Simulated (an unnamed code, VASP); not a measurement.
# Cross-check of K16Sr8HCl32 (H transfer from Cl to Cl) between VASP and the unnamed code, part 2 of 2

Aim: how closely do two programs agree when they are given the same cell, functional and k mesh? The unnamed-code run is a path of several images between two structures; VASP solves one of them, and the two are compared there.

VASP 6.6.1 and the unnamed code.

So far: The starting structure; the unnamed code: path of images, PBEsol.

### Step 3. VASP: single point, PBEsol

Level of this step: PBEsol, spin-polarised from a ferromagnetic start; plane waves and PAW (K_sv, Sr_sv, Cl, H) (VASP).

The same cell, functional and mesh now go to VASP, with its own data sets.

Lines of VASP's logs that name or quote its potential files are left out.

INCAR reads:

```
SYSTEM = K16Sr8HCl32
PREC = Accurate
ENCUT = 400
EDIFF = 1E-06
NELM = 200
ISMEAR = 0
SIGMA = 0.01
LREAL = Auto
ALGO = Normal
GGA = PS
NBANDS = 264
ISPIN = 2
MAGMOM = 0 -0 0 0 0 0 0.01 0 0 -0 0 -0 0 0 0 0 0 0 -0 0 -0 0.02 0 0 0 0.02 0 0 0 0 0 0 -0 0 0 0 0 -0 0 0 0 0 0 0 0 0 0 0.02 0 0.01 0 0 0 -0 0.13 0 0.44
LORBIT = 11
LWAVE = .FALSE.
LCHARG = .FALSE.
ISIF = 2
ISYM = 0
NUPDOWN = 1
LASPH = .TRUE.
GGA_COMPAT = .FALSE.
NCORE = 2
```

POSCAR reads:

```
K16Sr8HCl32
1.0
   -9.2092502214      0.0000000000      0.2270372496
    0.0000000000     12.7072061729      0.0000000000
    8.9002592261      0.0000000000    -12.9262756259
K Sr Cl H
16 8 32 1
Direct
    0.0544913064      0.3040156072      0.3045992264
    0.5529502706      0.8043149581      0.3054450812
    0.1953023564      0.0562016536      0.1926372284
    0.6909187886      0.5536927555      0.1920305874
    0.0555655438      0.6934186697      0.0540175274
    0.5550839979      0.1917337271      0.0538580303
    0.2004888573      0.9404421269      0.4448025561
    0.6888149914      0.4401249121      0.4416763054
    0.0577356877      0.3051989515      0.8053508569
    0.5590148485      0.8035812799      0.8046029262
    0.2018051021      0.0546853487      0.6925986676
    0.6913814402      0.5544954496      0.6938458223
    0.0426480397      0.6864408967      0.5532178719
    0.5577802239      0.1950838734      0.5546021217
    0.1968970427      0.9427110757      0.9431414211
    0.6947118730      0.4412050079      0.9442932231
    0.2484963800      0.3742319858      0.1229626368
    0.7506655171      0.8731213493      0.1245371119
    0.2439976564      0.6229044286      0.3725223488
    0.7540330347      0.1224679114      0.3737003392
    0.2484392743      0.3727314986      0.6229921288
    0.7682595788      0.8792400035      0.6238464021
    0.2495904442      0.6233651121      0.8726607458
    0.7526730492      0.1229544857      0.8738417891
    0.0097803084      0.4943876659      0.4310027618
    0.5261938937      0.0066220693      0.4303820973
    0.1656234378      0.8155870660      0.2489743978
    0.6661336653      0.3129132357      0.2480570002
    0.4148128857      0.4322263230      0.9974004869
    0.9205882353      0.9325186700      0.9979151629
    0.1692012065      0.1826113442      0.9999313783
    0.6694466401      0.6831609468      0.9996854720
    0.0133359638      0.4986232153      0.1820753966
    0.5174615991      0.9980711596      0.1822130462
    0.4155081958      0.5651095845      0.2483077052
    0.9203527942      0.0633735684      0.2499247626
    0.3940273380      0.2530197398      0.3136724762
    0.8946054198      0.7476158701      0.3139857041
    0.3967830807      0.7469066663      0.0641089950
    0.8974414042      0.2462635734      0.0647340079
    0.0140315512      0.4987934337      0.9323935241
    0.5190209490      0.9973637793      0.9324918049
    0.1720657855      0.8150913630      0.7486490790
    0.6703267012      0.3138858334      0.7500599872
    0.4139064568      0.4325215886      0.4986015593
    0.9229172545      0.9304978482      0.4993048873
    0.1722323620      0.1807433490      0.5004046292
    0.6648897477      0.6804900214      0.5018868487
    0.0104144713      0.4993508340      0.6816440194
    0.5235410343      0.9964538096      0.6815061485
    0.4153156612      0.5610677834      0.7519540359
    0.9253785335      0.0678328492      0.7492063203
    0.3993860785      0.2489539366      0.8148991111
    0.8977437151      0.7507711664      0.8112480012
    0.3763490087      0.7320795676      0.5677659564
    0.9008302946      0.2477959323      0.5641850943
    0.4564968732      0.8202479647      0.4808907047
```

KPOINTS reads:

```
Points of the shifted mesh
1
Reciprocal
 0.2500000000  0.2500000000  0.2500000000 1
```

The projector-augmented-wave data sets are K_sv, Sr_sv, Cl and H (PBE family, release 64).

Command:

```sh
$ mpirun -np 8 vasp_std
```

Numbers of over 12 decimals in the logs are rounded to 6 here.

What it wrote:

```text
[banner, memory and clock lines left out]
running    8 mpi-ranks, on    1 nodes
[...]
|                                                                             |
|               ----> ADVICE to this user running VASP <----                  |
|                                                                             |
|     You enforced a specific xc type in the INCAR file but a different       |
|     [... a line on the potential file left out ...]
|     I HOPE YOU KNOW WHAT YOU ARE DOING!                                     |
|                                                                             |

 LDA part: xc-table for (Slater+PW92), standard interpolation
 POSCAR, INCAR and KPOINTS ok, starting setup
[...]
entering main loop
       N       E                     dE             d eps       ncg     rms          rms(c)
DAV:   1     0.330892711527E+04    0.33089E+04   -0.18210E+05  1056   0.126E+03
DAV:   2     0.101409201450E+03   -0.32075E+04   -0.31285E+04  1320   0.346E+02
DAV:   3    -0.210034717503E+03   -0.31144E+03   -0.31000E+03  1296   0.101E+02
DAV:   4    -0.222850458865E+03   -0.12816E+02   -0.12781E+02  1496   0.222E+01
[...]
DAV:  15    -0.219190862285E+03   -0.10845E-04   -0.11599E-05  1112   0.613E-03    0.692E-03
DAV:  16    -0.219190863592E+03   -0.13064E-05   -0.21028E-06   832   0.288E-03    0.245E-03
DAV:  17    -0.219190863893E+03   -0.30120E-06   -0.82407E-07   760   0.167E-03
   1 F= -.21919086E+03 E0= -.21919086E+03  d E =-.311252E-14  mag=     1.0000
```

Parts of OUTCAR (step 3):

```text
  FREE ENERGIE OF THE ION-ELECTRON SYSTEM (eV)
  ---------------------------------------------------
  free  energy   TOTEN  =      -219.1908638927 eV

  energy  without entropy=     -219.1908638927  energy(sigma->0) =     -219.19086389

 magnetization (x)
# of ion       s       p       d       tot
------------------------------------------
    1        0.000   0.000   0.000   0.000
    2       -0.000  -0.000  -0.000  -0.000
    3       -0.000  -0.000  -0.000  -0.000
    4       -0.000   0.000   0.000   0.000
    5        0.000   0.000   0.000   0.000
    6        0.000   0.000  -0.000   0.000
    7        0.000   0.002   0.002   0.005
    8        0.000   0.000   0.000   0.000
    9        0.000   0.000   0.000   0.000
   10        0.000   0.000   0.000   0.000
   11        0.000  -0.000   0.000   0.000
   12       -0.000  -0.000  -0.000  -0.000
   13        0.000   0.001   0.001   0.002
[...]
--------------------------------------------------
tot          0.307   0.220   0.017   0.544
```

The run ends at a pressure of 0.20 GPa, with forces up to 0.056 eV/Å.

### Step 4. Side by side

Known differences besides the potentials themselves: VASP starts from the moments at which the unnamed code ended; fixed occupations in the unnamed code, narrow Gaussian smearing in VASP; the cutoff is 420 eV in the unnamed code and 400 eV in VASP (PREC = Accurate, projectors in real space); the unnamed code makes its cores anew for this functional, VASP keeps those of its PBE data sets. Total energies have different zeros and are not compared.

The largest component of a force difference here is 13 meV/Å. Moments aren't recorded for both runs of this pair, so they may hold unlike magnetic states.

### Step 5. Outcome

| Property | Result |
| --- | --- |
| r.m.s. force difference (single point, PBEsol) | 4.9 meV/Å |

What this shows: The r.m.s. force difference is 4.9 meV/Å (single point, PBEsol), within the 12 meV/Å picked in this series as the mark of a large difference. How closely two codes agree says nothing of how well the functional describes the real material.

[Lines on the potential files, build, host, timing and source positions are cut from VASP's logs without a mark.]

[Logs are printed without paths, hosts, clocks, repeated set-up lines and the standing remarks that a program may print on its own settings, such as how far it seeks lower states.]

[Hosts, paths, dates, database ids (printed as entryN), source tags and the programs' standing remarks are cut or masked in the printed files.]

[VASP runs that did not converge can be left out without a line of their own.]
